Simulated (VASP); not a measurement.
# ScPd (Pm-3m) in VASP: a series of runs

Runs on ScPd. Level: r2SCAN. Tasks: single point.

Program: VASP 6.6.1. These are calculated values, not measurements. Logs are shortened: lines on timing, memory, paths and dates and some standing lists are left out, and cuts for length are marked.

### Step 1. The cell of the first run

The structure is cubic, space group Pm-3m (No. 221). Conventional cell: a = 3.305 Å, b = 3.305 Å, c = 3.305 Å, α = 90.00°, β = 90.00°, γ = 90.00°. Within 3.8 Å of Sc (site symmetry m-3m) lie 8 Pd at 2.86 Å and 6 Sc at 3.30 Å. Within 3.8 Å of Pd (site symmetry m-3m) lie 8 Sc at 2.86 Å and 6 Pd at 3.30 Å.

### Step 2. Single point, r2SCAN

POSCAR reads:

```
ScPd
1.0
    3.3047423555      0.0000000000      0.0000000000
    0.0000000000      3.3047423555      0.0000000000
    0.0000000000      0.0000000000      3.3047423555
Sc Pd
1 1
Direct
    0.5000000000      0.5000000000      0.5000000000
    0.0000000000      0.0000000000      0.0000000000
```

INCAR.step1 reads:

```
ALGO = Normal
EDIFF = 1E-4
ENCUT = 520
GGA = PE
ISMEAR = 1
LASPH = T
LCHARG = F
LREAL = F
LWAVE = T
NBANDS = 18
NELM = 80
PREC = Accurate
SIGMA = 0.1
```

INCAR.step2 reads:

```
ALGO = Normal
EDIFF = 1E-7
ENCUT = 520
ISIF = 2
ISMEAR = 1
ISTART = 1
LASPH = T
LCHARG = T
LELF = T
LMIXTAU = T
LREAL = F
LVHAR = T
LWAVE = F
METAGGA = R2SCAN
NBANDS = 18
NELM = 80
PREC = Accurate
SIGMA = 0.1
```

KPOINTS reads:

```
k-points
0
Gamma
  7 7 7
```

Potentials or basis: VASP PAW PBE potentials, release 64 (Sc_sv, Pd).

Launch:

```console
$ cat potpaw_PBE.64/Sc_sv/POTCAR potpaw_PBE.64/Pd/POTCAR > POTCAR
$ cp INCAR.step1 INCAR
$ mpirun -np 1 vasp_std > vasp.out
$ cp INCAR.step2 INCAR
$ mpirun -np 1 vasp_std > vasp.out
```

OUTCAR:

```text
EDIFF = 1E-7
   ENCUT = 520
   ISIF = 2
   ISMEAR = 1
   ISTART = 1
   LASPH = T
   LREAL = F
   METAGGA = R2SCAN
   NELM = 80
   PREC = Accurate

 ion  position               nearest neighbor table
   1  0.500  0.500  0.500-   2 2.86   2 2.86   2 2.86   2 2.86   2 2.86   2 2.86   2 2.86   2 2.86

   2  0.000  0.000  0.000-   1 2.86   1 2.86   1 2.86   1 2.86   1 2.86   1 2.86   1 2.86   1 2.86

  LATTYP: Found a simple cubic cell.
 ALAT       =     3.3047423555

  Lattice vectors:

 A1 = (   3.3047423555,   0.0000000000,   0.0000000000)
 A2 = (   0.0000000000,   3.3047423555,   0.0000000000)
 A3 = (   0.0000000000,   0.0000000000,   3.3047423555)

Analysis of symmetry for initial positions (statically):
=====================================================================
 Subroutine PRICEL returns:
 Original cell was already a primitive cell.

 Routine SETGRP: Setting up the symmetry group for a
 simple cubic supercell.

 Subroutine GETGRP returns: Found 48 space group operations
 (whereof 48 operations were pure point group operations)
 out of a pool of 48 trial point group operations.

The static configuration has the point symmetry O_h .

Analysis of symmetry for dynamics (positions and initial velocities):
=====================================================================
 Subroutine PRICEL returns:
 Original cell was already a primitive cell.

 Routine SETGRP: Setting up the symmetry group for a
 simple cubic supercell.

 Subroutine GETGRP returns: Found 48 space group operations
 (whereof 48 operations were pure point group operations)
 out of a pool of 48 trial point group operations.

The dynamic configuration has the point symmetry O_h .

 Subroutine INISYM returns: Found 48 space group operations
 (whereof 48 operations are pure point group operations),
 and found     1 'primitive' translations

----------------------------------------------------------------------------------------

                                     Primitive cell

  volume of cell :      36.0922

  direct lattice vectors                    reciprocal lattice vectors
     3.304742356  0.000000000  0.000000000     0.302595450  0.000000000  0.000000000
     0.000000000  3.304742356  0.000000000     0.000000000  0.302595450  0.000000000
     0.000000000  0.000000000  3.304742356     0.000000000  0.000000000  0.302595450

  length of vectors
     3.304742356  3.304742356  3.304742356     0.302595450  0.302595450  0.302595450

  position of ions in fractional coordinates (direct lattice)
     0.500000000  0.500000000  0.500000000
     0.000000000  0.000000000  0.000000000

  ion indices of the primitive-cell ions
   primitive index   ion index
                 1           1
                 2           2

----------------------------------------------------------------------------------------

 KPOINTS: k-points

Automatic generation of k-mesh.
 Grid dimensions read from file:
 generate k-points for:    7    7    7

 Generating k-lattice:

  Cartesian coordinates                     Fractional coordinates (reciprocal lattice)
     0.043227921  0.000000000  0.000000000     0.142857143  0.000000000  0.000000000
     0.000000000  0.043227921  0.000000000     0.000000000  0.142857143  0.000000000
     0.000000000  0.000000000  0.043227921     0.000000000  0.000000000  0.142857143

  Length of vectors
     0.043227921  0.043227921  0.043227921

  Shift w.r.t. Gamma in fractional coordinates (k-lattice)
     0.000000000  0.000000000  0.000000000

 Subroutine IBZKPT returns following result:
 ===========================================

 Found     20 irreducible k-points:

 Following reciprocal coordinates:
            Coordinates               Weight
  0.000000  0.000000  0.000000      1.000000
  0.142857  0.000000  0.000000      6.000000
  0.285714  0.000000  0.000000      6.000000
  0.428571  0.000000  0.000000      6.000000
  0.142857  0.142857  0.000000     12.000000
  0.285714  0.142857  0.000000     24.000000
[... 12 lines left out ...]
  0.428571  0.428571  0.285714     24.000000
  0.428571  0.428571  0.428571      8.000000
   k-points           NKPTS =     20   k-points in BZ     NKDIM =     20   number of bands    NBANDS=     18
   number of dos      NEDOS =    301   number of ions     NIONS =      2
   total plane-waves  NPLWV =  21952
   dimension x,y,z NGX =    28 NGY =   28 NGZ =   28
   dimension x,y,z NGXF=    56 NGYF=   56 NGZF=   56
   ions per type =               1   1
   NGX,Y,Z   is equivalent  to a cutoff of  14.09, 14.09, 14.09 a.u.
   NGXF,Y,Z  is equivalent  to a cutoff of  28.17, 28.17, 28.17 a.u.
 SYSTEM =  unknown system
   PREC   = accura    normal or accurate (medium, high low for compatibility)
   ISTART =      1    job   : 0-new  1-cont  2-samecut
   ICHARG =      0    charge: 1-file 2-atom 10-const
   ISPIN  =      1    spin polarized calculation?
   LNONCOLLINEAR =      F non collinear calculations
   LSORBIT =      F    spin-orbit coupling
   LASPH  =      T    aspherical Exc in radial PAW
   ENCUT  =  520.0 eV  38.22 Ry    6.18 a.u.   6.14  6.14  6.14*2*pi/ulx,y,z
   NELM   =     80;   NELMIN=  2; NELMDL=  0     # of ELM steps
   EDIFF  = 0.1E-06   stopping-criterion for ELM
   LREAL  =      F    real-space projection
   EDIFFG = 0.1E-05   stopping-criterion for IOM
   NSW    =      0    number of steps for IOM
   IBRION =     -1    ionic relax: 0-MD 1-quasi-New 2-CG
   NFREE  =      0    steps in history (QN), initial steepest desc. (CG)
   ISIF   =      2    stress and relaxation
   ISYM   =      2    0-nonsym 1-usesym 2-fastsym
   POTIM  = 0.5000    time-step for ionic-motion
   TEBEG  =    0.0;   TEEND  =   0.0 temperature during run
   PSTRESS=    0.0 pullay stress
   NELECT =      21.0000    total number of electrons
   NUPDOWN=      -1.0000    fix difference up-down
   EMIN   =  10.00;   EMAX   =-10.00  energy-range for DOS
   EFERMI =   0.00;   METHOD = LEGACY
   ISMEAR =     1;   SIGMA  =   0.10  broadening in eV -4-tet -1-fermi 0-gaus
   EFERMI_NEDOS =   21; number of points for ismear=-14 and -15
   IALGO  =     38    algorithm
   IMIX   =      4    mixing-type and parameters
     AMIX     =   0.40;   BMIX     =  1.00
     AMIX_MAG =   1.60;   BMIX_MAG =  1.00
  volume/ion in A,a.u.               =      18.05       121.78
  Fermi-wavevector in a.u.,A,eV,Ry     =   1.366712  2.582711 25.414343  1.867902
  Thomas-Fermi vector in A             =   2.492828
   LORBIT       =      0    0 simple, 1 ext, 2 COOP (PROOUT), +10 PAW based schemes
   METAGGA = R2SCAN    functional components
   LHFCALC =     F    Hartree Fock is set to
   AEXX    =    0.0000 exact exchange contribution
   IVDW    =     0    specifies the selected vdW correction
   LEPSILON=     F    determine dielectric tensor
   LRPA    =     F    only Hartree local field effects (RPA)
 non-spin polarized calculation
 Methfessel and Paxton  Order N= 1 SIGMA  =   0.10
  energy-cutoff  :      520.00
  volume of cell :       36.09
 maximum number of plane-waves:       985
 NGX is ok and might be reduce to    28
   NGX = 13   NGY = 13   NGZ = 13

 number of electron      21.0000000 magnetization

 Free energy of the ion-electron system (eV)
  ---------------------------------------------------
  ext. energy  EPLUGINS =         0.00000000
  ---------------------------------------------------
  free energy    TOTEN  =       -36.12247782 eV

  energy without entropy =      -36.11651791  energy(sigma->0) =      -36.12049118

 E-fermi :   7.1052     XC(G=0): -12.5095

 val. band max:        7.0841370374   @ k =   0.4286   0.2857   0.1429
 cond. band min:       7.1464571125   @ k =   0.4286   0.4286   0.2857
 fundamental gap:      0.0623200751
 Fermi energy:         7.1051834285

 k-point     1 :       0.0000    0.0000    0.0000
  band No.  band energies     occupation
      1     -44.8541      2.00000
      2     -22.4086      2.00000
      3     -22.4086      2.00000
      4     -22.4086      2.00000
      5       0.1816      2.00000
      6       2.4215      2.00000
[... 10 lines left out ...]
     17      15.0898      0.00000
     18      15.0898      0.00000

 k-point     2 :       0.1429    0.0000    0.0000
  band No.  band energies     occupation
      1     -44.8507      2.00000
      2     -22.4479      2.00000
      3     -22.4062      2.00000
      4     -22.4062      2.00000
      5       0.5376      2.00000
      6       2.5361      2.00000
[... 10 lines left out ...]
     17      16.0395      0.00000
     18      16.0395      0.00000

 k-point     3 :       0.2857    0.0000    0.0000
  band No.  band energies     occupation
      1     -44.8428      2.00000
      2     -22.5352      2.00000
      3     -22.4007      2.00000
      4     -22.4007      2.00000
      5       1.4833      2.00000
      6       2.8226      2.00000
[... 10 lines left out ...]
     17      18.1427      0.00000
     18      18.1427      0.00000

 k-point     4 :       0.4286    0.0000    0.0000
  band No.  band energies     occupation
      1     -44.8364      2.00000
      2     -22.6043      2.00000
      3     -22.3963      2.00000
      4     -22.3963      2.00000
      5       2.4176      2.00000
      6       3.0923      2.00000
[... 291 lines left out ...]
      4     -22.4983      2.00000
      5       2.9051      2.00000
      6       3.3203      2.00000
[... 10 lines left out ...]
     17      15.5671      0.00000
     18      16.4282      0.00000

 k-point    19 :       0.4286    0.4286    0.2857
  band No.  band energies     occupation
      1     -44.8105      2.00000
      2     -22.5625      2.00000
      3     -22.5619      2.00000
      4     -22.4934      2.00000
      5       2.8317      2.00000
      6       3.2671      2.00000
[... 10 lines left out ...]
     17      14.4176      0.00000
     18      16.0570      0.00000

 k-point    20 :       0.4286    0.4286    0.4286
  band No.  band energies     occupation
      1     -44.8047      2.00000
      2     -22.5571      2.00000
      3     -22.5571      2.00000
      4     -22.5566      2.00000
      5       3.0298      2.00000
      6       3.1343      2.00000
[... 10 lines left out ...]
     17      14.9998      0.00000
     18      14.9998      0.00000

------------------------ aborting loop because EDIFF is reached ----------------------------------------

  FORCE on cell =-STRESS in cart. coord.  units (eV):
  Direction    XX          YY          ZZ          XY          YZ          ZX
  --------------------------------------------------------------------------------------
  -------------------------------------------------------------------------------------
  Total       -0.0227130     -0.0227130     -0.0227130     -0.0000000      0.0000000     -0.0000000
  in kB       -1.0082614     -1.0082614     -1.0082614     -0.0000000      0.0000000     -0.0000000
  external PRESSURE =      -1.0082614 kB  Pullay stress =       0.0000000 kB

 VOLUME and BASIS-vectors are now :
 -----------------------------------------------------------------------------
  energy-cutoff  :      520.00
  volume of cell :       36.09
      direct lattice vectors                 reciprocal lattice vectors
     3.304742356  0.000000000  0.000000000     0.302595450  0.000000000  0.000000000
     0.000000000  3.304742356  0.000000000     0.000000000  0.302595450  0.000000000
     0.000000000  0.000000000  3.304742356     0.000000000  0.000000000  0.302595450

 POSITION                                       TOTAL-FORCE (eV/Angst)
 -----------------------------------------------------------------------------------
      1.65237      1.65237      1.65237         0.000000      0.000000      0.000000
      0.00000      0.00000      0.00000         0.000000      0.000000      0.000000
 -----------------------------------------------------------------------------------
    total drift:                                0.000000      0.000000      0.000000

  FREE ENERGIE OF THE ION-ELECTRON SYSTEM (eV)
  ---------------------------------------------------
  free  energy   TOTEN  =       -36.1224778174 eV

  energy  without entropy=      -36.1165179091  energy(sigma->0) =      -36.12049118
```

It took 3 min on 1 thread of Intel Xeon 8259CL, shared host; peak memory 0.17 GiB.

Results:

```
Free energy            : -36.1225 eV
Pressure               : -0.1 GPa
Band gap on the k mesh : zero (an odd number of electrons rules out a gap without spin polarisation)
```

Levels at points of the mesh, in eV from the Fermi level:
| k point | band 7 | band 8 | band 9 | band 10 | band 11 | band 12 | band 13 | band 14 |
| --- | --- | --- | --- | --- | --- | --- | --- | --- |
| (0.00, 0.00, 0.00) | -4.68 | -2.82 | -2.82 | -2.82 | 1.47 | 1.47 | 3.50 | 3.50 |

Caveat: the PAW data sets were made with another functional, which shifts forces and pressure a little.

### Step 3. Single point, r2SCAN

This run uses another cell than the first one, of 18.40 Å³/atom.

POSCAR reads:

```
ScPd
1.0
    3.3262023227      0.0000000000      0.0000000000
    0.0000000000      3.3262023227      0.0000000000
    0.0000000000      0.0000000000      3.3262023227
Sc Pd
1 1
Direct
    0.5000000000      0.5000000000      0.5000000000
    0.0000000000      0.0000000000      0.0000000000
```

INCAR.step1 reads:

```
PREC = Accurate ; ENCUT = 520
ISMEAR = 1 ; SIGMA = 0.1
LREAL = False ; LASPH = True
NELM = 60 ; NBANDS = 18
GGA = PE ; ALGO = Normal
EDIFF = 1E-4 ; LWAVE = True
LCHARG = False
```

INCAR.step2 reads:

```
PREC = Accurate ; ENCUT = 520
EDIFF = 1E-6 ; ISMEAR = 1
SIGMA = 0.1 ; LREAL = False
LASPH = True ; NELM = 60
ALGO = Normal ; ISIF = 2
LWAVE = False ; LCHARG = False
METAGGA = R2SCAN ; LMIXTAU = True
NBANDS = 18 ; ISTART = 1
```

KPOINTS reads:

```
Automatic mesh
0
Gamma
  7 7 7
```

Potentials or basis: VASP PAW PBE potentials, release 64 (Sc_sv, Pd).

Launch:

```console
$ cat potpaw_PBE.64/Sc_sv/POTCAR potpaw_PBE.64/Pd/POTCAR > POTCAR
$ cp INCAR.step1 INCAR
$ mpirun -np 1 vasp_std > vasp.out
$ cp INCAR.step2 INCAR
$ mpirun -np 1 vasp_std > vasp.out
```

Wall time 2.6 min (1 thread of Intel Xeon 8259CL, shared host); peak memory 0.17 GiB.

The run converged. Its results:

```
Free energy            : -36.1174 eV
Pressure               : -2.3 GPa
Band gap on the k mesh : zero (an odd number of electrons rules out a gap without spin polarisation)
```

Levels at points of the mesh, in eV from the Fermi level:
```tsv
k point	band 6	band 7	band 8	band 9	band 10	band 11	band 12	band 13	band 14	band 15
(0.00, 0.00, 0.00)	-4.56	-4.56	-2.76	-2.76	-2.76	1.44	1.44	3.43	3.43	3.43
```

Caveat: the PAW data sets were made with another functional, which shifts forces and pressure a little.

### Step 4. Single point, r2SCAN

This run uses another cell than the first one, of 18.75 Å³/atom.

POSCAR reads:

```
ScPd
1.0
    3.3473888960      0.0000000000      0.0000000000
    0.0000000000      3.3473888960      0.0000000000
    0.0000000000      0.0000000000      3.3473888960
Sc Pd
1 1
Direct
    0.5000000000      0.5000000000      0.5000000000
    0.0000000000      0.0000000000      0.0000000000
```

INCAR.step1 reads:

```
SYSTEM = ScPd
PREC     = Accurate       ! precision mode
ENCUT    = 520            ! plane-wave cutoff, eV
ISMEAR   = 1              ! smearing method
SIGMA    = 0.1            ! smearing width, eV
LREAL    = .FALSE.        ! projectors in reciprocal space
LASPH    = .TRUE.         ! aspherical terms in the spheres
NELM     = 60             ! most SCF steps
NBANDS   = 18             ! bands
GGA      = PE             ! functional
ALGO     = Normal         ! electronic algorithm
EDIFF    = 1E-4           ! SCF threshold, eV
LWAVE    = .TRUE.         ! write WAVECAR
LCHARG   = .FALSE.        ! write CHGCAR
```

INCAR.step2 reads:

```
SYSTEM = ScPd
PREC     = Accurate       ! precision mode
ENCUT    = 520            ! plane-wave cutoff, eV
EDIFF    = 1E-6           ! SCF threshold, eV
ISMEAR   = 1              ! smearing method
SIGMA    = 0.1            ! smearing width, eV
LREAL    = .FALSE.        ! projectors in reciprocal space
LASPH    = .TRUE.         ! aspherical terms in the spheres
NELM     = 60             ! most SCF steps
ALGO     = Normal         ! electronic algorithm
ISIF     = 2              ! what is computed and relaxed
LWAVE    = .FALSE.        ! write WAVECAR
LCHARG   = .TRUE.         ! write CHGCAR
METAGGA  = R2SCAN         ! meta-GGA
LMIXTAU  = .TRUE.       
LELF     = .TRUE.         ! ELF
LVHAR    = .TRUE.       
NBANDS   = 18             ! bands
ISTART   = 1
```

KPOINTS reads:

```
regular mesh
0
G
  7 7 7
  0 0 0
```

Launch:

```console
$ cat potpaw_PBE.64/Sc_sv/POTCAR potpaw_PBE.64/Pd/POTCAR > POTCAR
$ cp INCAR.step1 INCAR
$ mpirun -np 1 vasp_std > vasp.out
$ cp INCAR.step2 INCAR
$ mpirun -np 1 vasp_std > vasp.out
```

Wall time 2.8 min (1 thread of Intel Xeon 8259CL, shared host); peak memory 0.17 GiB.

It converged, with:

```yaml
Free_energy: -36.1029 eV
Pressure: -4.3 GPa
Band_gap_on_the_k_mesh: zero (an odd number of electrons rules out a gap without spin polarisation)
```

Levels at points of the mesh, in eV from the Fermi level:
```tsv
k point	band 8	band 9	band 10	band 11	band 12	band 13
(0.00, 0.00, 0.00)	-2.70	-2.70	-2.70	1.42	1.42	3.36
```

Caveat: the cell stands under tension; the PAW data sets were made with another functional, which shifts forces and pressure a little.

### Step 5. The runs side by side

```csv
cell,gap on the mesh (eV),pressure (GPa)
"a = 3.305 Å, 2 atoms",none,-0.1
"a = 3.326 Å, 2 atoms",none,-2.3
"a = 3.347 Å, 2 atoms",none,-4.3
```

Alike in all rows: task single point; level r2SCAN; potentials or basis VASP PAW PBE potentials, release 64 (Sc_sv, Pd); no spin polarisation; k mesh 7 × 7 × 7; cutoff (eV) 520; smearing methfessel-paxton 0.1 eV.

Caveats: the PAW data sets were made with another functional, which shifts forces and pressure a little; the cell stands under tension (at least some runs).

Total energies depend on the potentials used, so only differences within one code and one set of settings carry meaning.
